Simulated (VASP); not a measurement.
# YSe (Fm-3m) in VASP: a series of runs

Aim: see how the results for YSe move with the level of theory and the settings. Levels: PBEsol+U, PBE+D4+U, PBEsol+D3+U. Tasks: density of states, equation of state.

Everything below comes from runs of VASP 6.6.1. Logs are shortened: lines on timing, memory, paths and dates and some standing lists are left out, and cuts for length are marked.

### Step 1. The crystal as given

The structure is cubic, space group Fm-3m (No. 225). Conventional cell: a = 5.703 Å, b = 5.703 Å, c = 5.703 Å, α = 90.00°, β = 90.00°, γ = 90.00°. Around Y (site symmetry m-3m) lie 6 Se at 2.85 Å. Se (site symmetry m-3m) has 6 Y at 2.85 Å as nearest neighbours.

### Step 2. Density of states, PBEsol+U, spin-orbit coupling, no magnetisation

POSCAR

```
YSe
1.0
    0.0000000000      2.8515000000      2.8515000000
    2.8515000000      0.0000000000      2.8515000000
    2.8515000000      2.8515000000      0.0000000000
Y Se
1 1
Direct
    0.5000000000      0.5000000000      0.5000000000
    0.0000000000      0.0000000000      0.0000000000
```

INCAR.step1

```
PREC = Accurate ; ENCUT = 520
EDIFF = 1E-6 ; ISMEAR = 0
SIGMA = 0.1 ; LREAL = F
LASPH = T ; NELM = 100
ALGO = Normal ; ISIF = 2
LWAVE = F ; LCHARG = T
MAGMOM = 0 0 0 0 0 0 ; LSORBIT = T
GGA_COMPAT = F ; LMAXMIX = 4
LDAU = T ; LDAUTYPE = 2
LDAUL = 2 -1 ; LDAUU = 4 0
LDAUJ = 0 0 ; LDAUPRINT = 1
GGA = PS ; NBANDS = 29
```

KPOINTS.step1

```
Automatic mesh
0
Gamma
  6 6 6
```

INCAR.step2

```
PREC = Accurate ; ENCUT = 520
EDIFF = 1E-6 ; ISMEAR = -5
SIGMA = 0.1 ; LREAL = F
LASPH = T ; NELM = 100
ALGO = Normal ; ISIF = 2
LWAVE = F ; LCHARG = F
MAGMOM = 0 0 0 0 0 0 ; LORBIT = 11
LSORBIT = T ; GGA_COMPAT = F
LMAXMIX = 4 ; LDAU = T
LDAUTYPE = 2 ; LDAUL = 2 -1
LDAUU = 4 0 ; LDAUJ = 0 0
LDAUPRINT = 1 ; GGA = PS
NBANDS = 29 ; NEDOS = 2001
ICHARG = 11
```

KPOINTS.step2

```
Automatic mesh
0
Gamma
  9 9 9
```

Potentials or basis: VASP PAW PBE potentials, release 64 (Y_sv, Se).

Launch:

```sh
$ cat potpaw_PBE.64/Y_sv/POTCAR potpaw_PBE.64/Se/POTCAR > POTCAR
$ cp INCAR.step1 INCAR
$ cp KPOINTS.step1 KPOINTS
$ mpirun -np 1 vasp_ncl > vasp.out
$ cp INCAR.step2 INCAR
$ cp KPOINTS.step2 KPOINTS
$ mpirun -np 1 vasp_ncl > vasp.out
```

OUTCAR:

```text
PREC = Accurate
   ENCUT = 520
   EDIFF = 1E-6
   ISMEAR = -5
   LREAL = F
   LASPH = T
   NELM = 100
   ISIF = 2
   LORBIT = 11
   LSORBIT = T
   GGA = PS
   ICHARG = 11

 ion  position               nearest neighbor table
   1  0.500  0.500  0.500-   2 2.85   2 2.85   2 2.85   2 2.85   2 2.85   2 2.85
   2  0.000  0.000  0.000-   1 2.85   1 2.85   1 2.85   1 2.85   1 2.85   1 2.85

  LATTYP: Found a face centered cubic cell.
 ALAT       =     5.7030000000

  Lattice vectors:

 A1 = (   0.0000000000,   2.8515000000,   2.8515000000)
 A2 = (   2.8515000000,   0.0000000000,   2.8515000000)
 A3 = (   2.8515000000,   2.8515000000,   0.0000000000)

Analysis of symmetry for initial positions (statically):
=====================================================================
 Subroutine PRICEL returns:
 Original cell was already a primitive cell.

 Routine SETGRP: Setting up the symmetry group for a
 face centered cubic supercell.

 Subroutine GETGRP returns: Found 48 space group operations
 (whereof 48 operations were pure point group operations)
 out of a pool of 48 trial point group operations.

The static configuration has the point symmetry O_h .

Analysis of symmetry for dynamics (positions and initial velocities):
=====================================================================
 Subroutine PRICEL returns:
 Original cell was already a primitive cell.

 Routine SETGRP: Setting up the symmetry group for a
 face centered cubic supercell.

 Subroutine GETGRP returns: Found 48 space group operations
 (whereof 48 operations were pure point group operations)
 out of a pool of 48 trial point group operations.

The dynamic configuration has the point symmetry O_h .

Analysis of structural, dynamic, and magnetic symmetry:
=====================================================================
 Subroutine PRICEL returns:
 Original cell was already a primitive cell.

 Routine SETGRP: Setting up the symmetry group for a
 face centered cubic supercell.

 Subroutine GETGRP returns: Found 48 space group operations
 (whereof 48 operations were pure point group operations)
 out of a pool of 48 trial point group operations.

The overall configuration has the point symmetry O_h .

 Subroutine INISYM returns: Found 48 space group operations
 (whereof 48 operations are pure point group operations),
 and found     1 'primitive' translations

----------------------------------------------------------------------------------------

                                     Primitive cell

  volume of cell :      46.3714

  direct lattice vectors                    reciprocal lattice vectors
     0.000000000  2.851500000  2.851500000    -0.175346309  0.175346309  0.175346309
     2.851500000  0.000000000  2.851500000     0.175346309 -0.175346309  0.175346309
     2.851500000  2.851500000  0.000000000     0.175346309  0.175346309 -0.175346309

  length of vectors
     4.032629973  4.032629973  4.032629973     0.303708716  0.303708716  0.303708716
[... 170 lines left out ...]
 occupancies and eigenvectors

  o =  0.0912  v =  0.5774 -0.0002  0.0000  0.0000  0.0000  0.0002  0.5773 -0.0000  0.0000  0.0000      0.0000  0.0000  0.0000  0.0002 -0.0000 -0.0000 -0.0000 -0.0000  0.5773  0.0000
  o =  0.0912  v = -0.0002 -0.5773 -0.0000  0.0026 -0.0000  0.5774 -0.0002 -0.0000 -0.0000  0.0000      0.0000  0.0026 -0.0000  0.5773  0.0000 -0.0026  0.0000 -0.0000 -0.0002  0.0000
  o =  0.0937  v =  0.7600 -0.0275  0.0000  0.0000  0.0000 -0.0550 -0.3794  0.0000 -0.0000 -0.0000      0.0000  0.0000  0.0004  0.0276 -0.3583  0.0001 -0.0000  0.0000 -0.3807 -0.0260
  o =  0.0937  v = -0.0550 -0.3794 -0.0000  0.0006 -0.0000 -0.7600  0.0275  0.0000  0.0000 -0.0005      0.0000  0.0006 -0.0000  0.3807  0.0260  0.0012  0.0000  0.0004  0.0276 -0.3583
  o =  0.0937  v =  0.0004  0.5556 -0.0000 -0.1329  0.0000  0.0007 -0.3310 -0.0724  0.0000 -0.0001      0.0000  0.1331 -0.1801  0.5549 -0.0002  0.0002  0.0000  0.3023  0.3306  0.0003
  o =  0.0937  v = -0.0007  0.3219  0.0000 -0.0770 -0.0000  0.0004  0.5713 -0.0420 -0.0000 -0.0000      0.0000  0.0771  0.3109  0.3215  0.0003  0.0001 -0.0000  0.1752 -0.5706  0.0002
  o =  0.1027  v = -0.0000  0.0137  0.0000 -0.2524  0.0000  0.0001 -0.0000  0.9318  0.0000  0.0081      0.0000  0.2550  0.0000  0.0136  0.0000  0.0025  0.0000 -0.0502  0.0000 -0.0004
  o =  0.1027  v = -0.0025 -0.0000  0.0000 -0.0000  0.0000 -0.0000  0.2553  0.0000 -0.0000 -0.0000      0.0000  0.0000 -0.9332 -0.0000 -0.0081 -0.0000 -0.0000  0.0000 -0.2528  0.0000
  o =  0.1027  v =  0.2931  0.0054  0.0000 -0.0002 -0.0000  0.0110 -0.1444  0.0000 -0.0000 -0.0010      0.0000 -0.0001 -0.0081 -0.0056  0.9325 -0.0003 -0.0000  0.0003 -0.1488 -0.0351
  o =  0.1027  v = -0.0110  0.1443 -0.0000 -0.0041  0.0000  0.2930  0.0054  0.0002  0.0000 -0.0256      0.0000 -0.0040  0.0003 -0.1487 -0.0351 -0.0081  0.0000  0.0081  0.0056 -0.9322

 number of electron      17.0000002 magnetization      -0.0000000      0.0000000     -0.0000000

 Free energy of the ion-electron system (eV)
  ---------------------------------------------------
  ext. energy  EPLUGINS =         0.00000000
  ---------------------------------------------------
  free energy    TOTEN  =       -12.57099577 eV

  energy without entropy =      -12.57099577  energy(sigma->0) =      -12.57099577

 E-fermi :   6.6548     XC(G=0): -10.4410

 val. band max:        6.7656814865   @ k =  -0.1111   0.1111   0.0000
 cond. band min:       6.5447914585   @ k =   0.0000   0.0000   0.0000
 fundamental gap:     -0.2208900280
 Fermi energy:         6.6547721126

------------------------ aborting loop because EDIFF is reached ----------------------------------------

  FORCE on cell =-STRESS in cart. coord.  units (eV):
  Direction    XX          YY          ZZ          XY          YZ          ZX
  --------------------------------------------------------------------------------------
  -------------------------------------------------------------------------------------
  Total        1.7586652      1.7586652      1.7586652     -0.0000000      0.0000000     -0.0000000
  in kB       60.7636199     60.7636199     60.7636199     -0.0000000      0.0000000     -0.0000000
  external PRESSURE =      60.7636199 kB  Pullay stress =       0.0000000 kB

 VOLUME and BASIS-vectors are now :
 -----------------------------------------------------------------------------
  energy-cutoff  :      520.00
  volume of cell :       46.37
      direct lattice vectors                 reciprocal lattice vectors
     0.000000000  2.851500000  2.851500000    -0.175346309  0.175346309  0.175346309
     2.851500000  0.000000000  2.851500000     0.175346309 -0.175346309  0.175346309
     2.851500000  2.851500000  0.000000000     0.175346309  0.175346309 -0.175346309

 POSITION                                       TOTAL-FORCE (eV/Angst)
 -----------------------------------------------------------------------------------
      2.85150      2.85150      2.85150        -0.000000     -0.000000     -0.000000
      0.00000      0.00000      0.00000         0.000000      0.000000      0.000000
 -----------------------------------------------------------------------------------
    total drift:                                0.000000      0.000000      0.000000

  FREE ENERGIE OF THE ION-ELECTRON SYSTEM (eV)
  ---------------------------------------------------
  free  energy   TOTEN  =       -12.5709957668 eV

  energy  without entropy=      -12.5709957668  energy(sigma->0) =      -12.57099577

 Spin-Orbit-Coupling matrix elements

 Ion:    1  E_soc:     -0.0972069
 l=   1
     0.0000000    -0.0158994    -0.0158994
    -0.0158994     0.0000000    -0.0158994
    -0.0158994    -0.0158994     0.0000000
 l=   2
     0.0000000    -0.0000782     0.0000000    -0.0000782    -0.0002235
    -0.0000782     0.0000000    -0.0001677    -0.0000782    -0.0000559
     0.0000000    -0.0001677     0.0000000    -0.0001677     0.0000000
    -0.0000782    -0.0000782    -0.0001677     0.0000000    -0.0000559
    -0.0002235    -0.0000559     0.0000000    -0.0000559     0.0000000
 l=   3
     0.0000000     0.0000000     0.0000000     0.0000000     0.0000000     0.0000000    -0.0000001
     0.0000000     0.0000000     0.0000000     0.0000000     0.0000000     0.0000000     0.0000000
     0.0000000     0.0000000     0.0000000    -0.0000000     0.0000000    -0.0000000     0.0000000
     0.0000000     0.0000000    -0.0000000     0.0000000    -0.0000000     0.0000000     0.0000000
     0.0000000     0.0000000     0.0000000    -0.0000000     0.0000000    -0.0000000     0.0000000
     0.0000000     0.0000000    -0.0000000     0.0000000    -0.0000000     0.0000000     0.0000000
    -0.0000001     0.0000000     0.0000000     0.0000000     0.0000000     0.0000000     0.0000000

 Ion:    2  E_soc:     -0.0359949
 l=   1
     0.0000000    -0.0059984    -0.0059984
    -0.0059984     0.0000000    -0.0059984
    -0.0059984    -0.0059984     0.0000000
 l=   2
     0.0000000    -0.0000056     0.0000000    -0.0000056     0.0000049
    -0.0000056     0.0000000     0.0000037    -0.0000056     0.0000012
     0.0000000     0.0000037     0.0000000     0.0000037     0.0000000
    -0.0000056    -0.0000056     0.0000037     0.0000000     0.0000012
     0.0000049     0.0000012     0.0000000     0.0000012     0.0000000
 l=   3
     0.0000000     0.0000000     0.0000000     0.0000000     0.0000000     0.0000000     0.0000000
     0.0000000     0.0000000     0.0000000     0.0000000     0.0000000     0.0000000     0.0000000
     0.0000000     0.0000000     0.0000000     0.0000000     0.0000000     0.0000000     0.0000000
     0.0000000     0.0000000     0.0000000     0.0000000     0.0000000     0.0000000     0.0000000
     0.0000000     0.0000000     0.0000000     0.0000000     0.0000000     0.0000000     0.0000000
     0.0000000     0.0000000     0.0000000     0.0000000     0.0000000     0.0000000     0.0000000
     0.0000000     0.0000000     0.0000000     0.0000000     0.0000000     0.0000000     0.0000000

 total charge

# of ion       s       p       d       f       tot
--------------------------------------------------
    1        2.165   6.333   0.943   0.059   9.501
    2        1.430   2.514   0.050   0.000   3.994
--------------------------------------------------
tot          3.595   8.847   0.993   0.059  13.494

 magnetization (x)

# of ion       s       p       d       f       tot
--------------------------------------------------
    1       -0.000   0.000   0.000  -0.000  -0.000
    2       -0.000  -0.000  -0.000   0.000  -0.000
--------------------------------------------------
tot         -0.000  -0.000  -0.000  -0.000  -0.000

 magnetization (y)

# of ion       s       p       d       f       tot
--------------------------------------------------
    1        0.000   0.000   0.000  -0.000   0.000
    2        0.000   0.000  -0.000   0.000   0.000
--------------------------------------------------
tot          0.000   0.000  -0.000  -0.000   0.000

 magnetization (z)

# of ion       s       p       d       f       tot
--------------------------------------------------
    1        0.000   0.000   0.000   0.000   0.000
    2       -0.000   0.000   0.000   0.000   0.000
--------------------------------------------------
tot          0.000   0.000   0.000   0.000   0.000
```

Wall time 62 s (1 thread of Intel Xeon 6975P-C (Granite Rapids), shared host); peak memory 0.32 GiB.

Results:

- Valence electrons inside the program's atomic spheres: Y 9.50; Se 3.99

Caveat: the PAW data sets were made with another functional, which shifts forces and pressure a little.

### Step 3. Density of states, PBE+D4+U (atoms moved at random, drawn with an rms of 0.05 Å)

POSCAR

```
YSe
4.0326
    0.000000000000      0.707112036899      0.707112036899
    0.707112036899      0.000000000000      0.707112036899
    0.707112036899      0.707112036899      0.000000000000
Y Se
1 1
Direct
    0.5049930000      0.5025900000      0.5017560000
   -0.0046950000      0.0168360000      0.0052120000
```

INCAR.step1

```
SYSTEM = YSe
PREC = Accurate
ENCUT = 520
EDIFF = 1E-6
ISMEAR = -5
SIGMA = 0.05
LREAL = .False.
LASPH = .True.
NELM = 60
ALGO = Normal
ISIF = 2
LWAVE = .False.
LCHARG = .True.
LMAXMIX = 4
LDAU = .True.
LDAUTYPE = 2
LDAUL = 2 -1
LDAUU = 3.5 0
LDAUJ = 0 0
LDAUPRINT = 1
GGA = PE
IVDW = 13
NBANDS = 16
```

KPOINTS.step1

```
regular mesh
0
Gamma
  8 8 8
  0 0 0
```

INCAR.step2

```
SYSTEM = YSe
PREC = Accurate
ENCUT = 520
EDIFF = 1E-6
ISMEAR = -5
SIGMA = 0.05
LREAL = .False.
LASPH = .True.
NELM = 60
ALGO = Normal
ISIF = 2
LWAVE = .False.
LCHARG = .False.
LMAXMIX = 4
LDAU = .True.
LDAUTYPE = 2
LDAUL = 2 -1
LDAUU = 3.5 0
LDAUJ = 0 0
LDAUPRINT = 1
GGA = PE
IVDW = 13
LORBIT = 11
NBANDS = 16
NEDOS = 2001
ICHARG = 11
```

KPOINTS.step2

```
regular mesh
0
Gamma
  12 12 12
  0 0 0
```

Potentials or basis: VASP PAW PBE potentials, release 64 (Y_sv, Se).

Launch:

```sh
$ cat potpaw_PBE.64/Y_sv/POTCAR potpaw_PBE.64/Se/POTCAR > POTCAR
$ cp INCAR.step1 INCAR
$ cp KPOINTS.step1 KPOINTS
$ mpirun -np 1 vasp_std > vasp.out
$ cp INCAR.step2 INCAR
$ cp KPOINTS.step2 KPOINTS
$ mpirun -np 1 vasp_std > vasp.out
```

Wall time 7.5 min (1 thread of Intel Xeon Platinum 8488C (Sapphire Rapids), shared host); peak memory 0.79 GiB.

The run converged. Its results:

| Property | Result |
| --- | --- |
| Valence electrons inside the program's atomic spheres | Y 9.50; Se 4.00 |
| Dispersion energy per atom | -0.368 eV |

Levels at points of the mesh, in eV from the Fermi level:
```csv
k point,band 6,band 7,band 8,band 9,band 10,band 11
"(0.00, 0.00, 0.00)",-3.46,-3.46,-3.46,-0.10,-0.09,-0.09
"(0.50, 0.00, 0.00)",-7.36,-5.12,-5.11,1.17,2.57,2.66
"(0.00, 0.50, 0.00)",-7.36,-5.12,-5.12,1.17,2.58,2.66
"(0.00, 0.00, 0.50)",-7.36,-5.11,-5.11,1.16,2.57,2.67
"(0.50, 0.50, 0.50)",-7.36,-5.12,-5.11,1.17,2.57,2.66
"(0.50, 0.50, 0.00)",-6.00,-4.37,-4.36,-2.21,1.96,2.02
"(0.00, 0.50, 0.50)",-5.99,-4.36,-4.35,-2.22,1.96,2.02
"(0.50, 0.00, 0.50)",-6.00,-4.37,-4.36,-2.21,1.96,2.02
```

States per cell in windows of 0.5 eV (zero at the Fermi level; states under -8 eV left out):
```csv
from (eV),total,Y1_d,Se2_p,Y1_p,Y1_s,Se2_d,Y1_f
-8.0,0.00,0.00,0.00,0.00,0.00,0.00,0.00
-7.5,0.10,0.01,0.03,0.00,0.01,0.00,0.00
-7.0,0.56,0.03,0.19,0.02,0.05,0.00,0.00
-6.5,0.91,0.05,0.32,0.07,0.05,0.00,0.00
-6.0,0.42,0.02,0.16,0.05,0.01,0.00,0.00
-5.5,1.57,0.17,0.65,0.13,0.01,0.00,0.01
-5.0,1.69,0.19,0.76,0.11,0.01,0.00,0.01
-4.5,0.59,0.05,0.28,0.04,0.00,0.00,0.01
-4.0,0.13,0.01,0.07,0.01,0.00,0.00,0.00
-3.5,0.00,0.00,0.00,0.00,0.00,0.00,0.00
-3.0,0.00,0.00,0.00,0.00,0.00,0.00,0.00
-2.5,0.01,0.00,0.00,0.00,0.00,0.00,0.00
-2.0,0.10,0.04,0.00,0.00,0.00,0.00,0.00
-1.5,0.18,0.07,0.01,0.00,0.00,0.01,0.00
-1.0,0.28,0.11,0.02,0.00,0.00,0.01,0.00
-0.5,0.44,0.18,0.02,0.00,0.01,0.02,0.01
0.0,0.55,0.22,0.03,0.01,0.01,0.02,0.01
0.5,0.67,0.27,0.03,0.03,0.02,0.03,0.01
1.0,0.66,0.32,0.02,0.02,0.02,0.03,0.01
1.5,1.09,0.57,0.04,0.03,0.04,0.05,0.02
2.0,1.55,0.80,0.06,0.06,0.10,0.07,0.02
2.5,1.66,0.93,0.08,0.07,0.10,0.05,0.02
3.0,1.81,1.05,0.10,0.15,0.04,0.05,0.02
3.5,1.04,0.61,0.04,0.13,0.02,0.03,0.01
4.0,0.54,0.21,0.03,0.12,0.04,0.03,0.01
4.5,0.51,0.13,0.04,0.15,0.05,0.04,0.01
5.0,0.68,0.18,0.05,0.23,0.05,0.06,0.02
5.5,0.24,0.08,0.02,0.07,0.01,0.02,0.01
6.0,0.51,0.23,0.07,0.06,0.01,0.02,0.02
6.5,1.28,0.42,0.18,0.19,0.06,0.07,0.07
7.0,1.14,0.30,0.12,0.19,0.08,0.07,0.08
7.5,0.57,0.14,0.03,0.12,0.02,0.05,0.05
```

Eigenvalues of the final occupation matrices:
```csv
site,spin,trace,eigenvalues
site 1 d,1,0.49,0.09 0.09 0.10 0.10 0.10
site 1 d,2,0.49,0.09 0.09 0.10 0.10 0.10
```

Caveat: U without spin polarisation on a metal has little footing; pairwise dispersion overbinds metals, which lowers pressure and volume; tetrahedron occupations give inexact forces and stress in metals.

### Step 4. Equation of state, PBEsol+D3+U

run.py

```python
from ase.calculators.vasp import Vasp
from ase.eos import EquationOfState
from ase.io import Trajectory
from ase.spacegroup import crystal
from ase.units import GPa

atoms = crystal(
    ['Y', 'Se'],
    basis=[[0.5, 0.0, 0.0], [0.0, 0.0, 0.0]],
    spacegroup=225,
    setting=1,
    cellpar=[5.703, 5.703, 5.703, 90.0, 90.0, 90.0],
    primitive_cell=True,
)
calc = Vasp(
    directory='calc',
    xc='pbesol',
    pp='PBE',
    setups='recommended',
    prec='Accurate',
    encut=520,
    ediff=1e-06,
    ismear=-1,
    sigma=0.05,
    lreal=False,
    lasph=True,
    nelm=60,
    algo='Normal',
    isif=2,
    lwave=False,
    lcharg=False,
    lmaxmix=4,
    ldautype=2,
    ldauprint=1,
    ivdw=11,
    ldau_luj={'Y': {'L': 2, 'U': 5, 'J': 0}},
    kpts=[10, 10, 10],
    gamma=False,
)
atoms.calc = calc
cell = atoms.cell.copy()
volumes, energies = [], []
traj = Trajectory('eos.traj', 'w')
for x in [0.94, 0.96, 0.98, 1.0, 1.02, 1.04, 1.06]:
    atoms.set_cell(cell * x ** (1 / 3), scale_atoms=True)
    volumes.append(atoms.get_volume())
    energies.append(atoms.get_potential_energy())
    traj.write(atoms)
    print(f'{x:5.2f} {volumes[-1]:12.5f} {energies[-1]:14.6f}')

v0, e0, B = EquationOfState(volumes, energies, eos='sj').fit()
print(f'V0 = {v0:.4f} A^3, E0 = {e0:.6f} eV, B = {B / GPa:.2f} GPa')
```

Launch:

```sh
$ python run.py
```

It took 8 min on 1 thread of Intel Xeon Platinum 8488C (Sapphire Rapids), shared host; peak memory 0.25 GiB.

The run converged. Its results:

```
Equilibrium volume : 24.83 Å³/atom (rough: see the caveat)
Bulk modulus       : 76 GPa (rough)
```

Energy against volume, from the lowest point:
```tsv
volume (Å³/atom)	energy (meV/atom)
21.795	113.42
22.258	77.96
22.722	50.08
23.186	29.01
23.649	14.09
24.113	4.62
24.577	0.00
```

Caveat: the minimum lies near or beyond the end of the volumes run; the PAW data sets were made with another functional, which shifts forces and pressure a little.
